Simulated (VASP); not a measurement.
# How U changes CoSi, part 3 of 3

Aim: follow the moments and the gap of CoSi as U grows. The start is a cell from a database of measured crystal structures.

VASP 6.6.1, plane waves and PAW; the level of theory is named at each step.

Still holding for the runs below: The magnetic state follows from one typed start and may not be the lowest.

So far, largest spin moment in the PAW sphere (μB): step 6 (series over U, start order fm, U 4) 1.10.

The database entry behind the starting cell differs from later determinations by our own check (0.1 to 0.3 % short, probably kX units), so it need not match the best structure at ambient conditions.

**7. Series over U, start order AFM, U 4**

This step: PBE, DFT+U (Co d 4 eV), spin-polarised from an antiferromagnetic start; plane waves and PAW (Co, Si) (VASP 6.6.1).

The input, INCAR:

```
SYSTEM = CoSi
PREC = Normal
ENCUT = 350
EDIFF = 1E-06
NELM = 150
ISMEAR = 0
SIGMA = 0.05
LREAL = .FALSE.
ALGO = Normal
GGA = PE
NBANDS = 40
ISPIN = 2
MAGMOM = 2 -2 2 -2 0 0 0 0
LDAU = .TRUE.
LDAUTYPE = 2
LDAUL = 2 -1
LDAUU = 4 0
LDAUJ = 0 0
LDAUPRINT = 1
LASPH = .TRUE.
LMAXMIX = 4
LORBIT = 11
LWAVE = .FALSE.
LCHARG = .FALSE.
AMIX = 0.2
BMIX = 1E-04
AMIX_MAG = 0.8
BMIX_MAG = 1E-04
NEDOS = 1200
```

The input, POSCAR:

```
CoSi
1.0
    4.4380000000      0.0000000000      0.0000000000
    0.0000000000      4.4380000000      0.0000000000
    0.0000000000      0.0000000000      4.4380000000
Co Si
4 4
Direct
    0.8600000000      0.6400000000      0.3600000000
    0.6400000000      0.3600000000      0.8600000000
    0.3600000000      0.8600000000      0.6400000000
    0.1400000000      0.1400000000      0.1400000000
    0.1570000000      0.3430000000      0.6570000000
    0.3430000000      0.6570000000      0.1570000000
    0.6570000000      0.1570000000      0.3430000000
    0.8430000000      0.8430000000      0.8430000000
```

The input, KPOINTS:

```
Automatic mesh
0
Gamma
4 4 4
0 0 0
```

PAW data sets: Co and Si (PBE family, release 64).

On the command line:

```
$ mpirun -np 1 vasp_std
```

Log:

```text
[... set-up lines as in an earlier step ...]
 entering main loop
       N       E                     dE             d eps       ncg     rms          rms(c)
DAV:   1     0.301536778773E+03    0.30154E+03   -0.16542E+04  4320   0.110E+03
DAV:   2    -0.202661385576E+02   -0.32180E+03   -0.30193E+03  4352   0.282E+02
DAV:   3    -0.431340805166E+02   -0.22868E+02   -0.22045E+02  5112   0.932E+01
DAV:   4    -0.437149975562E+02   -0.58092E+00   -0.57920E+00  4992   0.141E+01
[...]
DAV:  25    -0.405864553335E+02   -0.27160E-05   -0.75307E-05  5800   0.592E-02    0.404E-03
DAV:  26    -0.405864572161E+02   -0.18826E-05   -0.12887E-05  4584   0.236E-02    0.278E-03
DAV:  27    -0.405864576543E+02   -0.43822E-06   -0.11577E-06  2208   0.982E-03
   1 F= -.40586458E+02 E0= -.40586458E+02  d E =-.530973E-08  mag=    -0.0000
```

The job ended after 1.8 min (1 MPI rank of AMD EPYC 7R43, shared host; peak memory 0.15 GiB).

OUTCAR, selected parts (step 7):

```text
  Total       -1.8845976     -2.5844889     -2.4697255      0.0000000      0.0000000      0.0000000
  in kB      -34.5435788    -47.3721794    -45.2686324      0.0000000      0.0000000      0.0000000
  external PRESSURE =     -42.3947968 kB  Pullay stress =       0.0000000 kB

 POSITION                                       TOTAL-FORCE (eV/Angst)
 -----------------------------------------------------------------------------------
      3.81668      2.84032      1.59768        -0.126544     -0.075372     -0.131371
      2.84032      1.59768      3.81668         0.126544      0.075372     -0.131371
      1.59768      3.81668      2.84032        -0.126544      0.075372      0.131371
      0.62132      0.62132      0.62132         0.126544     -0.075372      0.131371
      0.69677      1.52223      2.91577         0.069738      0.002055     -0.031778
      1.52223      2.91577      0.69677        -0.069738     -0.002055     -0.031778
      2.91577      0.69677      1.52223         0.069738     -0.002055      0.031778
      3.74123      3.74123      3.74123        -0.069738      0.002055      0.031778
 -----------------------------------------------------------------------------------
    total drift:                               -0.000001      0.000002     -0.000000

  FREE ENERGIE OF THE ION-ELECTRON SYSTEM (eV)
  ---------------------------------------------------
  free  energy   TOTEN  =       -40.5864576543 eV

  energy  without entropy=      -40.5864576490  energy(sigma->0) =      -40.58645765

 magnetization (x)
# of ion       s       p       d       tot
------------------------------------------
    1        0.003  -0.001   0.779   0.781
    2       -0.003   0.001  -0.779  -0.781
    3        0.003  -0.001   0.779   0.781
    4       -0.003   0.001  -0.779  -0.781
    5        0.002   0.012   0.000   0.013
    6       -0.002  -0.012   0.000  -0.013
    7        0.002   0.012   0.000   0.013
    8       -0.002  -0.012   0.000  -0.013
--------------------------------------------------
tot          0.000   0.000   0.000   0.000

[... 2 parts as in an earlier step ...]

[... 1 further part left out ...]
[key lines of the parts left out:]
E-fermi :  12.1676
```

The gap is read on the k-mesh alone, so it is an upper bound where the band edges lie off the mesh.

A gap read on the k-mesh alone can miss the band edges.

Energy at zero smearing: -40.58646 eV.

**8. Series over U, start order fm, U 6**

This step: PBE, DFT+U (Co d 6 eV), spin-polarised from a ferromagnetic start; plane waves and PAW (Co, Si) (VASP 6.6.1).

Edit INCAR of step 7 so:

```diff
@@ -12,8 +12,8 @@
 ISPIN = 2
-MAGMOM = 2 -2 2 -2 0 0 0 0
+MAGMOM = 2 2 2 2 0 0 0 0
 LDAU = .TRUE.
-LDAUTYPE = 2
+LDAUTYPE = 1
 LDAUL = 2 -1
-LDAUU = 4 0
-LDAUJ = 0 0
+LDAUU = 6 0
+LDAUJ = 0.9 0
 LDAUPRINT = 1
```

POSCAR is that of step 7.

KPOINTS is that of step 7.

On the command line:

```
$ mpirun -np 1 vasp_std
```

Log:

```text
[... set-up lines as in an earlier step ...]
 entering main loop
       N       E                     dE             d eps       ncg     rms          rms(c)
DAV:   1     0.305824797195E+03    0.30582E+03   -0.16747E+04  1760   0.111E+03
DAV:   2    -0.158565713029E+02   -0.32168E+03   -0.30228E+03  1776   0.282E+02
DAV:   3    -0.383963064430E+02   -0.22540E+02   -0.21652E+02  2104   0.925E+01
DAV:   4    -0.389459572044E+02   -0.54965E+00   -0.54803E+00  2064   0.137E+01
[...]
DAV:  23    -0.380512961988E+02   -0.12709E-04   -0.31049E-05  1728   0.615E-02    0.619E-03
DAV:  24    -0.380512991116E+02   -0.29129E-05   -0.10544E-05  1816   0.251E-02    0.417E-03
DAV:  25    -0.380512998785E+02   -0.76688E-06   -0.11717E-06  1056   0.109E-02
   1 F= -.38051300E+02 E0= -.38049104E+02  d E =-.439273E-02  mag=     4.0001
```

It took 52 s on 1 MPI rank; peak memory 0.11 GiB.

Parts of OUTCAR (step 8):

```text
  Total        2.1739183      2.1739183      2.1739183     -0.0000000     -0.0000000      0.0000000
  in kB       39.8466579     39.8466579     39.8466579     -0.0000000     -0.0000000      0.0000000
  external PRESSURE =      39.8466579 kB  Pullay stress =       0.0000000 kB

 POSITION                                       TOTAL-FORCE (eV/Angst)
 -----------------------------------------------------------------------------------
      3.81668      2.84032      1.59768        -0.014676      0.014676     -0.014676
      2.84032      1.59768      3.81668         0.014676     -0.014676     -0.014676
      1.59768      3.81668      2.84032        -0.014676     -0.014676      0.014676
      0.62132      0.62132      0.62132         0.014676      0.014676      0.014676
      0.69677      1.52223      2.91577        -0.088032      0.088032     -0.088032
      1.52223      2.91577      0.69677         0.088032     -0.088032     -0.088032
      2.91577      0.69677      1.52223        -0.088032     -0.088032      0.088032
      3.74123      3.74123      3.74123         0.088032      0.088032      0.088032
 -----------------------------------------------------------------------------------
    total drift:                               -0.000005     -0.000002     -0.000000

  FREE ENERGIE OF THE ION-ELECTRON SYSTEM (eV)
  ---------------------------------------------------
  free  energy   TOTEN  =       -38.0512998785 eV

  energy  without entropy=      -38.0469071463  energy(sigma->0) =      -38.04910351

 magnetization (x)
# of ion       s       p       d       tot
------------------------------------------
    1       -0.001  -0.023   1.176   1.152
    2       -0.001  -0.023   1.176   1.152
    3       -0.001  -0.023   1.176   1.152
    4       -0.001  -0.023   1.176   1.152
    5       -0.004  -0.033   0.000  -0.037
    6       -0.004  -0.033   0.000  -0.037
    7       -0.004  -0.033   0.000  -0.037
    8       -0.004  -0.033   0.000  -0.037
--------------------------------------------------
tot         -0.019  -0.225   4.704   4.459

[... 2 parts as in an earlier step ...]

[... 1 further part left out ...]
[key lines of the parts left out:]
E-fermi :  12.4817
```

Energy at zero smearing: -38.04910 eV.

The run ends at a pressure of 3.98 GPa, with forces up to 0.15 eV/Å.

**9. Series over U, start order AFM, U 6**

This step: PBE, DFT+U (Co d 6 eV), spin-polarised from an antiferromagnetic start; plane waves and PAW (Co, Si) (VASP 6.6.1).

Edit INCAR of step 8 so:

```diff
@@ -12,3 +12,3 @@
 ISPIN = 2
-MAGMOM = 2 2 2 2 0 0 0 0
+MAGMOM = 2 -2 2 -2 0 0 0 0
 LDAU = .TRUE.
```

POSCAR is that of step 8.

KPOINTS is that of step 8.

On the command line:

```
$ mpirun -np 1 vasp_std
```

Log:

```text
[... set-up lines as in an earlier step ...]
 entering main loop
       N       E                     dE             d eps       ncg     rms          rms(c)
DAV:   1     0.305289253863E+03    0.30529E+03   -0.16596E+04  4320   0.110E+03
DAV:   2    -0.157358149997E+02   -0.32103E+03   -0.30141E+03  4360   0.281E+02
DAV:   3    -0.391249457918E+02   -0.23389E+02   -0.22600E+02  5072   0.950E+01
DAV:   4    -0.396996390265E+02   -0.57469E+00   -0.57287E+00  5000   0.141E+01
[...]
DAV: 106    -0.374904665698E+02   -0.31834E-05   -0.39234E-05  4864   0.529E-02    0.540E-03
DAV: 107    -0.374904684518E+02   -0.18820E-05   -0.14614E-05  4224   0.246E-02    0.621E-03
DAV: 108    -0.374904692731E+02   -0.82132E-06   -0.40295E-06  2272   0.166E-02
   1 F= -.37490469E+02 E0= -.37490469E+02  d E =-.597368E-11  mag=    -0.0000
```

Wall time 7.3 min (1 MPI rank); peak memory 0.15 GiB.

From OUTCAR (step 9):

```text
  Total        0.1069803      0.2493214      0.2893145      0.0000000      0.0000000      0.0000000
  in kB        1.9608860      4.5699164      5.3029661      0.0000000      0.0000000      0.0000000
  external PRESSURE =       3.9445895 kB  Pullay stress =       0.0000000 kB

 POSITION                                       TOTAL-FORCE (eV/Angst)
 -----------------------------------------------------------------------------------
      3.81668      2.84032      1.59768        -0.068246      0.155344      0.041303
      2.84032      1.59768      3.81668         0.068246     -0.155344      0.041303
      1.59768      3.81668      2.84032        -0.068246     -0.155344     -0.041303
      0.62132      0.62132      0.62132         0.068246      0.155344     -0.041303
      0.69677      1.52223      2.91577         0.078267      0.185334     -0.004344
      1.52223      2.91577      0.69677        -0.078267     -0.185334     -0.004344
      2.91577      0.69677      1.52223         0.078267     -0.185334      0.004344
      3.74123      3.74123      3.74123        -0.078267      0.185334      0.004344
 -----------------------------------------------------------------------------------
    total drift:                               -0.000004      0.000003     -0.000000

  FREE ENERGIE OF THE ION-ELECTRON SYSTEM (eV)
  ---------------------------------------------------
  free  energy   TOTEN  =       -37.4904692731 eV

  energy  without entropy=      -37.4904692731  energy(sigma->0) =      -37.49046927

 magnetization (x)
# of ion       s       p       d       tot
------------------------------------------
    1        0.006   0.010   0.951   0.967
    2       -0.006  -0.010  -0.951  -0.967
    3        0.006   0.010   0.951   0.967
    4       -0.006  -0.010  -0.951  -0.967
    5        0.005   0.013   0.000   0.017
    6       -0.005  -0.013   0.000  -0.017
    7        0.005   0.013   0.000   0.017
    8       -0.005  -0.013   0.000  -0.017
--------------------------------------------------
tot          0.000   0.000   0.000   0.000

[... 2 parts as in an earlier step ...]

[... 1 further part left out ...]
[key lines of the parts left out:]
E-fermi :  12.3016
```

Spin moment in the PAW sphere by atom:

```csv
atom,spin moment in the PAW sphere (μB)
Co1,0.967
Co2,-0.967
Co3,0.967
Co4,-0.967
Si5,0.017
Si6,-0.017
Si7,0.017
Si8,-0.017
```

Energy at zero smearing: -37.49047 eV.

The run ends at a pressure of 0.39 GPa, with forces up to 0.20 eV/Å.

**10. Series over U, start order fm, U 8**

This step: PBE, DFT+U (Co d 8 eV), spin-polarised from a ferromagnetic start; plane waves and PAW (Co, Si) (VASP 6.6.1).

Edit INCAR of step 9 so:

```diff
@@ -12,8 +12,8 @@
 ISPIN = 2
-MAGMOM = 2 -2 2 -2 0 0 0 0
+MAGMOM = 2 2 2 2 0 0 0 0
 LDAU = .TRUE.
-LDAUTYPE = 1
+LDAUTYPE = 2
 LDAUL = 2 -1
-LDAUU = 6 0
-LDAUJ = 0.9 0
+LDAUU = 8 0
+LDAUJ = 0 0
 LDAUPRINT = 1
```

POSCAR is that of step 9.

KPOINTS is that of step 9.

On the command line:

```
$ mpirun -np 1 vasp_std
```

Log:

```text
[... set-up lines as in an earlier step ...]
 entering main loop
       N       E                     dE             d eps       ncg     rms          rms(c)
DAV:   1     0.314768817515E+03    0.31477E+03   -0.16906E+04  1760   0.111E+03
DAV:   2    -0.434621014360E+01   -0.31912E+03   -0.30060E+03  1776   0.280E+02
DAV:   3    -0.283300347180E+02   -0.23984E+02   -0.23128E+02  2104   0.965E+01
DAV:   4    -0.288670600670E+02   -0.53703E+00   -0.53574E+00  2032   0.139E+01
[...]
DAV:  33    -0.303729097499E+02   -0.93258E-05   -0.91255E-05  2912   0.119E-01    0.679E-03
DAV:  34    -0.303729147763E+02   -0.50264E-05   -0.23851E-05  1912   0.423E-02    0.349E-03
DAV:  35    -0.303729156807E+02   -0.90441E-06   -0.21422E-06  1152   0.196E-02
   1 F= -.30372916E+02 E0= -.30370928E+02  d E =-.397613E-02  mag=     4.2199
```

Run time: 65 s. Hardware: 1 MPI rank; peak memory 0.12 GiB.

OUTCAR, selected parts (step 10):

```text
  Total        5.2575712      5.2575712      5.2575712      0.0000000      0.0000000      0.0000000
  in kB       96.3682238     96.3682238     96.3682238      0.0000000      0.0000000      0.0000000
  external PRESSURE =      96.3682238 kB  Pullay stress =       0.0000000 kB

 POSITION                                       TOTAL-FORCE (eV/Angst)
 -----------------------------------------------------------------------------------
      3.81668      2.84032      1.59768        -0.098694      0.098694     -0.098694
      2.84032      1.59768      3.81668         0.098694     -0.098694     -0.098694
      1.59768      3.81668      2.84032        -0.098694     -0.098694      0.098694
      0.62132      0.62132      0.62132         0.098694      0.098694      0.098694
      0.69677      1.52223      2.91577        -0.189672      0.189672     -0.189672
      1.52223      2.91577      0.69677         0.189672     -0.189672     -0.189672
      2.91577      0.69677      1.52223        -0.189672     -0.189672      0.189672
      3.74123      3.74123      3.74123         0.189672      0.189672      0.189672
 -----------------------------------------------------------------------------------
    total drift:                               -0.000007     -0.000004     -0.000000

  FREE ENERGIE OF THE ION-ELECTRON SYSTEM (eV)
  ---------------------------------------------------
  free  energy   TOTEN  =       -30.3729156807 eV

  energy  without entropy=      -30.3689395486  energy(sigma->0) =      -30.37092761

 magnetization (x)
# of ion       s       p       d       tot
------------------------------------------
    1       -0.007  -0.041   1.421   1.373
    2       -0.007  -0.041   1.421   1.373
    3       -0.007  -0.041   1.421   1.373
    4       -0.007  -0.041   1.421   1.373
    5       -0.022  -0.086   0.000  -0.108
    6       -0.022  -0.086   0.000  -0.108
    7       -0.022  -0.086   0.000  -0.108
    8       -0.022  -0.086   0.000  -0.108
--------------------------------------------------
tot         -0.116  -0.505   5.683   5.062

[... 2 parts as in an earlier step ...]

[... 1 further part left out ...]
[key lines of the parts left out:]
E-fermi :  12.0498
```

Energy at zero smearing: -30.37093 eV.

The run ends at a pressure of 9.64 GPa, with forces up to 0.33 eV/Å.

**11. Series over U, start order AFM, U 8**

This step: PBE, DFT+U (Co d 8 eV), spin-polarised from an antiferromagnetic start; plane waves and PAW (Co, Si) (VASP 6.6.1).

Edit INCAR of step 10 so:

```diff
@@ -12,3 +12,3 @@
 ISPIN = 2
-MAGMOM = 2 2 2 2 0 0 0 0
+MAGMOM = 2 -2 2 -2 0 0 0 0
 LDAU = .TRUE.
```

POSCAR is that of step 10.

KPOINTS is that of step 10.

On the command line:

```
$ mpirun -np 1 vasp_std
```

Log:

```text
[... set-up lines as in an earlier step ...]
 entering main loop
       N       E                     dE             d eps       ncg     rms          rms(c)
DAV:   1     0.314759066078E+03    0.31476E+03   -0.16744E+04  4320   0.111E+03
DAV:   2    -0.399313134359E+01   -0.31875E+03   -0.29960E+03  4336   0.280E+02
DAV:   3    -0.291568254655E+02   -0.25164E+02   -0.24423E+02  5120   0.100E+02
DAV:   4    -0.297246636740E+02   -0.56784E+00   -0.56637E+00  4888   0.144E+01
[...]
DAV:  92    -0.299702373571E+02   -0.27079E-04   -0.17470E-04  5984   0.994E-02    0.423E-02
DAV:  93    -0.299702564013E+02   -0.19044E-04   -0.10241E-05  5016   0.459E-02    0.422E-02
DAV:  94    -0.299702572177E+02   -0.81644E-06   -0.75974E-06  4856   0.401E-02
   1 F= -.29970257E+02 E0= -.29968271E+02  d E =-.397144E-02  mag=     0.0000
```

The job ended after 6.3 min (1 MPI rank; peak memory 0.15 GiB).

Parts of OUTCAR (step 11):

```text
  Total       15.3963956     12.5637397     12.3832401      0.0000000      0.0000000      0.0000000
  in kB      282.2069791    230.2860443    226.9775904      0.0000000      0.0000000      0.0000000
  external PRESSURE =     246.4902046 kB  Pullay stress =       0.0000000 kB

 POSITION                                       TOTAL-FORCE (eV/Angst)
 -----------------------------------------------------------------------------------
      3.81668      2.84032      1.59768        -0.211850      0.020847     -0.324058
      2.84032      1.59768      3.81668         0.211850     -0.020847     -0.324058
      1.59768      3.81668      2.84032        -0.211850     -0.020847      0.324058
      0.62132      0.62132      0.62132         0.211850      0.020847      0.324058
      0.69677      1.52223      2.91577        -0.215179      0.267550     -0.207661
      1.52223      2.91577      0.69677         0.215179     -0.267550     -0.207661
      2.91577      0.69677      1.52223        -0.215179     -0.267550      0.207661
      3.74123      3.74123      3.74123         0.215179      0.267550      0.207661
 -----------------------------------------------------------------------------------
    total drift:                               -0.000009     -0.000007     -0.000000

  FREE ENERGIE OF THE ION-ELECTRON SYSTEM (eV)
  ---------------------------------------------------
  free  energy   TOTEN  =       -29.9702572177 eV

  energy  without entropy=      -29.9662857810  energy(sigma->0) =      -29.96827150

 magnetization (x)
# of ion       s       p       d       tot
------------------------------------------
    1        0.018   0.019   1.735   1.771
    2       -0.018  -0.019  -1.735  -1.771
    3        0.018   0.019   1.735   1.771
    4       -0.018  -0.019  -1.735  -1.771
    5        0.008   0.007   0.000   0.015
    6       -0.008  -0.007   0.000  -0.015
    7        0.008   0.007   0.000   0.015
    8       -0.008  -0.007   0.000  -0.015
--------------------------------------------------
tot          0.000   0.000   0.000   0.000

[... 2 parts as in an earlier step ...]

[... 1 further part left out ...]
[key lines of the parts left out:]
E-fermi :  12.7390
```

Spin moment in the PAW sphere by atom:

```csv
atom,spin moment in the PAW sphere (μB)
Co1,1.77
Co2,-1.77
Co3,1.77
Co4,-1.77
Si5,0.01
Si6,-0.01
Si7,0.01
Si8,-0.01
```

Energy at zero smearing: -29.96827 eV.

The run ends at a pressure of 24.65 GPa, with forces up to 0.40 eV/Å.

**12. Summary**

This step: DFT+U series, PBE; plane waves and PAW (VASP 6.6.1).

Derived from the runs above.

Energies at different U are not comparable. U series, by row:

```csv
U (eV),J (eV),LDAUTYPE,start,energy (eV/atom),mean moment (μB),gap on the mesh (eV),pressure (GPa)
0,0,-,fm,-6.842,0,0,-0.7044
0,0,-,afm,-6.842,0,0,-0.7347
2,0,2,fm,-5.941,0,0,-4.842
2,0,2,afm,-5.941,0.001,0,-4.837
4,0,2,fm,-5.09,1.098,0,2.402
4,0,2,afm,-5.073,0.781,0.3566,-4.239
6,0.9,1,fm,-4.756,1.152,0,3.985
6,0.9,1,afm,-4.686,0.967,0.4428,0.3945
8,0,2,fm,-3.796,1.373,0,9.637
8,0,2,afm,-3.746,1.771,0,24.65
```

**13. Results**

```
U = 0 eV, J = 0 eV, fm start    : mean size of the moments 0.00 μB
U = 0 eV, J = 0 eV, afm start   : mean size of the moments 0.00 μB
U = 2 eV, J = 0 eV, fm start    : mean size of the moments 0.00 μB
U = 2 eV, J = 0 eV, afm start   : mean size of the moments 0.00 μB
U = 4 eV, J = 0 eV, fm start    : mean size of the moments 1.10 μB
U = 4 eV, J = 0 eV, afm start   : mean size of the moments 0.78 μB
U = 6 eV, J = 0.9 eV, fm start  : mean size of the moments 1.15 μB
U = 6 eV, J = 0.9 eV, afm start : mean size of the moments 0.97 μB
U = 8 eV, J = 0 eV, fm start    : mean size of the moments 1.37 μB
U = 8 eV, J = 0 eV, afm start   : mean size of the moments 1.77 μB
```

For the ferromagnetic start without J, from U = 0 to 8 eV the mean moment goes from 0.00 to 1.37 μB, the cell stays metallic, and the pressure goes from -0.7 to 9.6 GPa. A jump between neighbouring rows can also mean that the runs ended in different spin or orbital states. U acts inside the PAW spheres, so the same number means something else in a code with other projectors.

[Lines on the potential files, build, host, timing and source positions are cut from VASP's logs without a mark.]

[Logs are printed without paths, hosts, clocks, repeated set-up lines and the standing remarks that a program may print on its own settings, such as how far it seeks lower states.]

[Hosts, paths, dates, database ids (printed as entryN), source tags and the programs' standing remarks are cut or masked in the printed files.]

[In band tables of VASP the shares of atoms and orbitals are scaled to a sum of 1 inside the atoms' spheres.]

[Runs that stopped without an error message from VASP are left out.]
